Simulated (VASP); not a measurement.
# Relaxed cell of GdZn: a test of cutoff and mesh

Aim: test the relaxed volume of GdZn against cutoff and mesh. The starting structure is a computed structure from the Materials Project. The first relaxation on each setting starts from this cell expanded by 3 % in volume.

Method: Kohn-Sham DFT with plane waves and PAW; PBEsol, in VASP 6.6.1.

### Step 1. Set-up

The structure is cubic, space group Pm-3m (No. 221). Conventional cell: a = 3.584 Å, b = 3.584 Å, c = 3.584 Å, α = 90.00°, β = 90.00°, γ = 90.00°. Gd has 8 Zn at 3.10 Å nearest. Zn has 8 Gd at 3.10 Å nearest. Farther neighbours are not listed.

### Step 2. Reference relaxation

This run starts from the cell of an earlier relaxation, which isn't shown; the restart sets up the plane waves anew.

Input file INCAR:

```
SYSTEM = GdZn
PREC = Accurate
ENCUT = 450
EDIFF = 1E-06
NELM = 150
ISMEAR = 1
SIGMA = 0.15
LREAL = .FALSE.
ALGO = Normal
GGA = PS
NBANDS = 27
ISPIN = 2
MAGMOM = 7 0
LASPH = .TRUE.
LMAXMIX = 6
AMIX = 0.2
BMIX = 1E-04
AMIX_MAG = 0.8
BMIX_MAG = 1E-04
LORBIT = 11
LWAVE = .FALSE.
LCHARG = .FALSE.
KPAR = 4
IBRION = 2
NSW = 50
ISIF = 3
EDIFFG = -0.006
```

Input file POSCAR:

```
GdZn
1.0
    3.5343720385      0.0000000000      0.0000000000
    0.0000000000      3.5343720385      0.0000000000
    0.0000000000      0.0000000000      3.5343720385
Gd Zn
1 1
Direct
    0.0000000000      0.0000000000      0.0000000000
    0.5000000000      0.5000000000      0.5000000000
```

Input file KPOINTS:

```
Automatic mesh
0
Gamma
12 12 12
0 0 0
```

PAW data sets: Gd and Zn (PBE family, release 64).

Run with:

```console
$ mpirun -np 4 vasp_std
```

The program printed:

```text
[banner, memory and clock lines left out]
running    4 mpi-ranks, on    1 nodes
 distrk:  each k-point on    1 cores,    4 groups
 distr:  one band on    1 cores,    1 groups

 POSCAR found type information on POSCAR GdZn
 POSCAR found :  2 types and       2 ions
|                                                                             |
|               ----> ADVICE to this user running VASP <----                  |
|                                                                             |
|     You enforced a specific xc type in the INCAR file but a different       |
|     [... a line on the potential file left out ...]
|     I HOPE YOU KNOW WHAT YOU ARE DOING!                                     |
|                                                                             |

 LDA part: xc-table for (Slater+PW92), standard interpolation
 POSCAR, INCAR and KPOINTS ok, starting setup
 FFT: planning ... GRIDC
 FFT: planning ... GRID_SOFT
 FFT: planning ... GRID
 WAVECAR not read
 entering main loop
       N       E                     dE             d eps       ncg     rms          rms(c)
DAV:   1     0.162815265765E+03    0.16282E+03   -0.10243E+04 12233   0.490E+03
DAV:   2     0.126989868886E+02   -0.15012E+03   -0.12857E+03 11395   0.365E+02
DAV:   3    -0.968212860940E+01   -0.22381E+02   -0.21768E+02 12833   0.120E+02
DAV:   4    -0.123914613099E+02   -0.27093E+01   -0.26893E+01 17697   0.295E+01
DAV:   5    -0.125121146865E+02   -0.12065E+00   -0.12047E+00 15409   0.771E+00    0.423E+01
DAV:   6    -0.140909434160E+02   -0.15788E+01   -0.37736E+00 12423   0.605E+01    0.301E+01
DAV:   7    -0.143179645357E+02   -0.22702E+00   -0.73582E-01 15984   0.147E+01    0.324E+01
DAV:   8    -0.143222424492E+02   -0.42779E-02   -0.39246E-02 12620   0.105E+00    0.341E+01
DAV:   9    -0.143159370790E+02    0.63054E-02   -0.83432E-03 15424   0.974E-01    0.235E+01
DAV:  10    -0.143126496311E+02    0.32874E-02   -0.10438E-02 12622   0.147E+00    0.130E+01
DAV:  11    -0.143103329658E+02    0.23167E-02   -0.13980E-02 14947   0.145E+00    0.672E+00
DAV:  12    -0.143137226883E+02   -0.33897E-02   -0.81231E-03 13248   0.133E+00    0.258E+00
DAV:  13    -0.143136539680E+02    0.68720E-04   -0.62014E-04 14974   0.208E-01    0.859E-01
DAV:  14    -0.143136615565E+02   -0.75886E-05   -0.67788E-05 15269   0.834E-02    0.160E-01
DAV:  15    -0.143136715196E+02   -0.99631E-05   -0.12131E-05 12841   0.338E-02    0.734E-02
DAV:  16    -0.143136712008E+02    0.31880E-06   -0.10789E-06  9127   0.991E-03
   1 F= -.14313671E+02 E0= -.14313286E+02  d E =-.143137E+02  mag=     7.4451
[...]
2 F= -.14313678E+02 E0= -.14313287E+02  d E =-.649323E-05  mag=     7.4500
[...]
3 F= -.14313703E+02 E0= -.14313314E+02  d E =-.314010E-04  mag=     7.4478
 curvature:  -0.14 expect dE=-0.662E-05 dE for cont linesearch -0.662E-05
 ZBRENT: interpolating
 opt :   0.3752  next Energy=   -14.313708 (dE=-0.371E-04)
 bond charge predicted
       N       E                     dE             d eps       ncg     rms          rms(c)
DAV:   1    -0.143138476038E+02   -0.14580E-03   -0.97966E-04 12730   0.597E-01    0.813E-01
DAV:   2    -0.143137199280E+02    0.12768E-03   -0.30664E-04 11885   0.507E-01    0.280E-01
DAV:   3    -0.143137130889E+02    0.68391E-05   -0.30339E-05 15281   0.812E-02    0.161E-01
DAV:   4    -0.143137103635E+02    0.27254E-05   -0.69265E-06 14568   0.542E-02    0.108E-01
DAV:   5    -0.143137099508E+02    0.41270E-06   -0.57167E-07  5981   0.134E-02
   4 F= -.14313710E+02 E0= -.14313322E+02  d E =-.387500E-04  mag=     7.4453
 curvature:  -0.12 expect dE=-0.427E-07 dE for cont linesearch -0.427E-07
 trial: gam= 0.00000 g(F)=  0.748E-65 g(S)=  0.369E-06 ort =-0.938E-05 (trialstep = 0.875E+00)
 search vector abs. value=  0.369E-06
 reached required accuracy - stopping structural energy minimisation
```

It took 2 min on 4 MPI ranks of AMD EPYC 7R43, shared host; peak memory 0.92 GiB; 7.8 min of CPU time.

The logs omit lines about the potential files and the build; timing stands in the text.

Parts of OUTCAR (step 2):

```text
ion  position               nearest neighbor table
   1  0.000  0.000  0.000-   2 3.06   2 3.06   2 3.06   2 3.06   2 3.06   2 3.06   2 3.06   2 3.06

  LATTYP: Found a simple cubic cell.
 ALAT       =     3.5343720385

 Subroutine GETGRP returns: Found 48 space group operations
 (whereof 48 operations were pure point group operations)

The static configuration has the point symmetry O_h .

 Found     84 irreducible k-points:

   k-points           NKPTS =     84   k-points in BZ     NKDIM =     84   number of bands    NBANDS=     27

   dimension x,y,z NGX =    24 NGY =   24 NGZ =   24
   dimension x,y,z NGXF=    48 NGYF=   48 NGZF=   48

   ENCUT  =  450.0 eV  33.07 Ry    5.75 a.u.   6.11  6.11  6.11*2*pi/ulx,y,z

   NELECT =      30.0000    total number of electrons

 k-points in reciprocal lattice and weights: Automatic mesh
   0.00000000  0.00000000  0.00000000       0.001
   0.08333333  0.00000000  0.00000000       0.003
   0.16666667  0.00000000  0.00000000       0.003
   0.25000000  0.00000000  0.00000000       0.003
   0.33333333  0.00000000  0.00000000       0.003
   0.41666667  0.00000000  0.00000000       0.003
   0.50000000  0.00000000  0.00000000       0.002
   0.08333333  0.08333333  0.00000000       0.007
   0.16666667  0.08333333  0.00000000       0.014
[...]
0.50000000  0.50000000  0.41666667       0.003
   0.50000000  0.50000000  0.50000000       0.001

 average (electrostatic) potential at core
       1 -42.2335       2 -36.0324

 E-fermi :   3.1111

 spin component 1
 k-point     1 :       0.0000    0.0000    0.0000
  band No.  band energies     occupation
    ...
     15      -1.3818      1.00000
     16      -1.3818      1.00000
     17      -1.3403      1.00000
     18       2.5882      1.00000
     19       2.5882      1.00000
     20       7.6693      0.00000
     21       7.6693      0.00000
     22       7.6693      0.00000
     23       8.2040      0.00000
     24       8.2040      0.00000
    ...

 k-point     2 :       0.0833    0.0000    0.0000
  band No.  band energies     occupation
    ...
     15      -1.3783      1.00000
     16      -1.3783      1.00000
     17      -1.3397      1.00000
     18       2.6093      1.00001
     19       2.6139      1.00001
     20       6.9272      0.00000
     21       6.9272      0.00000
     22       7.6794      0.00000
     23       7.7984      0.00000
     24       9.0025      0.00000
    ...

 k-point     3 :       0.1667    0.0000    0.0000
  band No.  band energies     occupation
    ...
     15      -1.3668      1.00000
     16      -1.3668      1.00000
     17      -1.3380      1.00000
     18       2.5544      1.00000
     19       2.6863      1.00023
     20       6.0690     -0.00000
     21       6.0690     -0.00000
     22       7.1792      0.00000
     23       7.7072      0.00000
     24      10.0394      0.00000
    ...

 k-point     4 :       0.2500    0.0000    0.0000
  band No.  band energies     occupation
    ...
     15      -1.3495      1.00000
     16      -1.3495      1.00000
     17      -1.3354      1.00000
     18       2.1505      1.00000
     19       2.7915      1.00514
     20       5.3416     -0.00000
     21       5.3416     -0.00000
     22       7.0859      0.00000
     23       7.7459      0.00000
     24      11.0977      0.00000
    ...

 k-point     5 :       0.3333    0.0000    0.0000
  band No.  band energies     occupation
    ...
     15      -1.3329      1.00000
     16      -1.3310      1.00000
     17      -1.3310      1.00000
     18       1.3441      1.00000
     19       2.9051      1.03271
     20       4.7903     -0.00000
     21       4.7903     -0.00000
     22       7.6847      0.00000
     23       7.7855      0.00000
     24      11.8297      0.00000
    ...

 k-point     6 :       0.4167    0.0000    0.0000
  band No.  band energies     occupation
    ...
     15      -1.3310      1.00000
     16      -1.3165      1.00000
     17      -1.3165      1.00000
     18       0.3544      1.00000
     19       2.9944      0.98417
     20       4.4461     -0.00000
     21       4.4461     -0.00000
     22       7.8150      0.00000
     23       8.6405      0.00000
     24      11.3030      0.00000
    ...

  Total        0.0022569      0.0022569      0.0022569      0.0000000     -0.0000000      0.0000000
  in kB        0.0820267      0.0820267      0.0820267      0.0000000     -0.0000000      0.0000000
  external PRESSURE =       0.0820267 kB  Pullay stress =       0.0000000 kB

  energy-cutoff  :      450.00
  volume of cell :       44.08
      direct lattice vectors                 reciprocal lattice vectors
     3.532535842 -0.000000000  0.000000000     0.283082761  0.000000000  0.000000000
    -0.000000000  3.532535842 -0.000000000     0.000000000  0.283082761  0.000000000
    -0.000000000 -0.000000000  3.532535842    -0.000000000  0.000000000  0.283082761

 POSITION                                       TOTAL-FORCE (eV/Angst)
 -----------------------------------------------------------------------------------
      0.00000      0.00000      0.00000         0.000000      0.000000      0.000000
      1.76627      1.76627      1.76627        -0.000000     -0.000000      0.000000
 -----------------------------------------------------------------------------------
    total drift:                                0.000000      0.000000     -0.000000

  FREE ENERGIE OF THE ION-ELECTRON SYSTEM (eV)
  ---------------------------------------------------
  free  energy   TOTEN  =       -14.3137099508 eV

  energy  without entropy=      -14.3125448593  energy(sigma->0) =      -14.31332159

 reached required accuracy - stopping structural energy minimisation

 total charge
# of ion       s       p       d       f       tot
--------------------------------------------------
    1        2.052   5.570   0.593   6.996  15.211
    2        0.698   0.423   9.688   0.000  10.809
--------------------------------------------------
tot          2.750   5.993  10.281   6.996  26.020

 magnetization (x)
# of ion       s       p       d       f       tot
--------------------------------------------------
    1        0.002  -0.057   0.196   6.792   6.933
    2       -0.024   0.021   0.013   0.000   0.010
--------------------------------------------------
tot         -0.022  -0.036   0.209   6.792   6.943

[... 6 further parts left out ...]
```

The cell holds one magnetic atom, so no antiferromagnetic order fits into it. The PAW data sets were made with PBE, which is usual practice but a small mismatch for other functionals. The run keeps the 48 symmetry operations of its start, so it cannot find a distortion of lower symmetry.

The reference relaxation ends at 22.041 Å³ an atom.

### Step 3. Relaxation with a cutoff of 340 eV

Against step 2 the input has ENCUT = 340. This run starts from the cell of an earlier relaxation, which isn't shown; the restart sets up the plane waves anew.

Edit INCAR of step 2 so:

```diff
@@ -2,3 +2,3 @@
 PREC = Accurate
-ENCUT = 450
+ENCUT = 340
 EDIFF = 1E-06
```

Input file POSCAR:

```
GdZn
1.0
    3.5211174430      0.0000000000      0.0000000000
    0.0000000000      3.5211174430      0.0000000000
    0.0000000000      0.0000000000      3.5211174430
Gd Zn
1 1
Direct
    0.0000000000      0.0000000000      0.0000000000
    0.5000000000      0.5000000000      0.5000000000
```

KPOINTS is that of step 2.

Run with:

```console
$ mpirun -np 4 vasp_std
```

The program printed:

```text
[banner, memory and clock lines left out]
running    4 mpi-ranks, on    1 nodes
[...]
[... a notice as in an earlier step ...]

 LDA part: xc-table for (Slater+PW92), standard interpolation
 POSCAR, INCAR and KPOINTS ok, starting setup
[...]
entering main loop
       N       E                     dE             d eps       ncg     rms          rms(c)
DAV:   1     0.143484858744E+03    0.14348E+03   -0.89726E+03 11895   0.289E+03
DAV:   2     0.787675803648E+01   -0.13561E+03   -0.11844E+03 10281   0.282E+02
DAV:   3    -0.966427825488E+01   -0.17541E+02   -0.17173E+02 10739   0.913E+01
DAV:   4    -0.124241208256E+02   -0.27598E+01   -0.27430E+01 17392   0.259E+01
[...]
DAV:  13    -0.142678173127E+02   -0.40628E-04   -0.43320E-04 14458   0.150E-01    0.253E-01
DAV:  14    -0.142678605748E+02   -0.43262E-04   -0.68395E-05 14322   0.669E-02    0.580E-02
DAV:  15    -0.142678610659E+02   -0.49110E-06   -0.57206E-06 13053   0.165E-02
   1 F= -.14267861E+02 E0= -.14267467E+02  d E =-.142679E+02  mag=     7.4329
[... from here on, the cycles between the ionic steps are left out ...]
   2 F= -.14267937E+02 E0= -.14267547E+02  d E =-.754744E-04  mag=     7.4334
   3 F= -.14267935E+02 E0= -.14267545E+02  d E =-.736941E-04  mag=     7.4330
   4 F= -.14267937E+02 E0= -.14267548E+02  d E =-.762832E-04  mag=     7.4340
[...]
reached required accuracy - stopping structural energy minimisation
```

The job ended after 1.9 min (4 MPI ranks; peak memory 0.77 GiB; 7.1 min of CPU time).

OUTCAR, selected parts (step 3):

```text
  Total        0.0084739      0.0084739      0.0084739     -0.0000000     -0.0000000      0.0000000
  in kB        0.3101884      0.3101884      0.3101884     -0.0000000     -0.0000000      0.0000000
  external PRESSURE =       0.3101884 kB  Pullay stress =       0.0000000 kB

 POSITION                                       TOTAL-FORCE (eV/Angst)
 -----------------------------------------------------------------------------------
      0.00000      0.00000      0.00000        -0.000000     -0.000000      0.000000
      1.76208      1.76208      1.76208         0.000000      0.000000      0.000000
 -----------------------------------------------------------------------------------
    total drift:                                0.000000      0.000000     -0.000000

  FREE ENERGIE OF THE ION-ELECTRON SYSTEM (eV)
  ---------------------------------------------------
  free  energy   TOTEN  =       -14.2679373491 eV

  energy  without entropy=      -14.2667684096  energy(sigma->0) =      -14.26754770

 magnetization (x)
# of ion       s       p       d       f       tot
--------------------------------------------------
    1        0.002  -0.052   0.195   6.789   6.934
    2       -0.024   0.020   0.013   0.000   0.009
--------------------------------------------------
tot         -0.022  -0.032   0.209   6.789   6.943

[... 2 parts as in an earlier step ...]

[... 2 further parts left out ...]
[key lines of the parts left out:]
E-fermi :   3.1466
```

With a cutoff of 340 eV the cell ends at 21.884 Å³ an atom, -0.71 % from the reference.

### Step 4. Relaxation with a 7×7×7 mesh

Against step 2 the input has a 7×7×7 mesh. This run starts from the cell of an earlier relaxation, which isn't shown; the restart sets up the plane waves anew.

Edit INCAR of step 3 so:

```diff
@@ -2,3 +2,3 @@
 PREC = Accurate
-ENCUT = 340
+ENCUT = 450
 EDIFF = 1E-06
```

Input file POSCAR:

```
GdZn
1.0
    3.5347434306      0.0000000000      0.0000000000
    0.0000000000      3.5347434306      0.0000000000
    0.0000000000      0.0000000000      3.5347434306
Gd Zn
1 1
Direct
    0.0000000000      0.0000000000      0.0000000000
    0.5000000000      0.5000000000      0.5000000000
```

Input file KPOINTS:

```
Automatic mesh
0
Gamma
7 7 7
0 0 0
```

Run with:

```console
$ mpirun -np 4 vasp_std
```

The program printed:

```text
[... set-up lines as in an earlier step ...]
 entering main loop
       N       E                     dE             d eps       ncg     rms          rms(c)
DAV:   1     0.167359624792E+03    0.16736E+03   -0.10329E+04  2882   0.497E+03
DAV:   2     0.139495929140E+02   -0.15341E+03   -0.13101E+03  2723   0.367E+02
DAV:   3    -0.964401349203E+01   -0.23594E+02   -0.22853E+02  3041   0.123E+02
DAV:   4    -0.123825328163E+02   -0.27385E+01   -0.27182E+01  4229   0.303E+01
[...]
DAV:  15    -0.143250624226E+02   -0.20151E-05   -0.86480E-06  2930   0.187E-02    0.989E-02
DAV:  16    -0.143250638386E+02   -0.14160E-05   -0.22133E-06  2412   0.177E-02    0.487E-02
DAV:  17    -0.143250648292E+02   -0.99065E-06   -0.12895E-06  2243   0.115E-02
   1 F= -.14325065E+02 E0= -.14325235E+02  d E =-.143251E+02  mag=     7.4347
[...]
2 F= -.14325115E+02 E0= -.14325304E+02  d E =-.502777E-04  mag=     7.4341
[...]
3 F= -.14325141E+02 E0= -.14325324E+02  d E =-.756889E-04  mag=     7.4338
[...]
4 F= -.14325139E+02 E0= -.14325322E+02  d E =-.740908E-04  mag=     7.4340
[...]
5 F= -.14325140E+02 E0= -.14325323E+02  d E =-.756151E-04  mag=     7.4345
[...]
reached required accuracy - stopping structural energy minimisation
```

Run time: 62 s. Hardware: 4 MPI ranks; peak memory 0.59 GiB; 4.1 min of CPU time.

OUTCAR, selected parts (step 4):

```text
  Total        0.0053913      0.0053913      0.0053913      0.0000000      0.0000000     -0.0000000
  in kB        0.1961559      0.1961559      0.1961559      0.0000000      0.0000000     -0.0000000
  external PRESSURE =       0.1961559 kB  Pullay stress =       0.0000000 kB

 POSITION                                       TOTAL-FORCE (eV/Angst)
 -----------------------------------------------------------------------------------
      0.00000      0.00000      0.00000        -0.000000     -0.000000      0.000000
      1.76565      1.76565      1.76565         0.000000      0.000000      0.000000
 -----------------------------------------------------------------------------------
    total drift:                                0.000000      0.000000     -0.000000

  FREE ENERGIE OF THE ION-ELECTRON SYSTEM (eV)
  ---------------------------------------------------
  free  energy   TOTEN  =       -14.3251404443 eV

  energy  without entropy=      -14.3256895767  energy(sigma->0) =      -14.32532349

 magnetization (x)
# of ion       s       p       d       f       tot
--------------------------------------------------
    1        0.002  -0.057   0.195   6.789   6.929
    2       -0.026   0.021   0.013   0.000   0.008
--------------------------------------------------
tot         -0.024  -0.036   0.208   6.789   6.937

[... 1 part as in an earlier step ...]

[... 3 further parts left out ...]
[key lines of the parts left out:]
E-fermi :   3.0887
```

With a 7×7×7 mesh the cell ends at 22.018 Å³ an atom, -0.11 % from the reference.

(Part 1 of 2 ends here.)

[Lines on the potential files, build, host, timing and source positions are cut from VASP's logs without a mark.]

[Logs are printed without paths, hosts, clocks, repeated set-up lines and the standing remarks that a program may print on its own settings, such as how far it seeks lower states.]

[Hosts, paths, dates, database ids (printed as entryN), source tags and the programs' standing remarks are cut or masked in the printed files.]
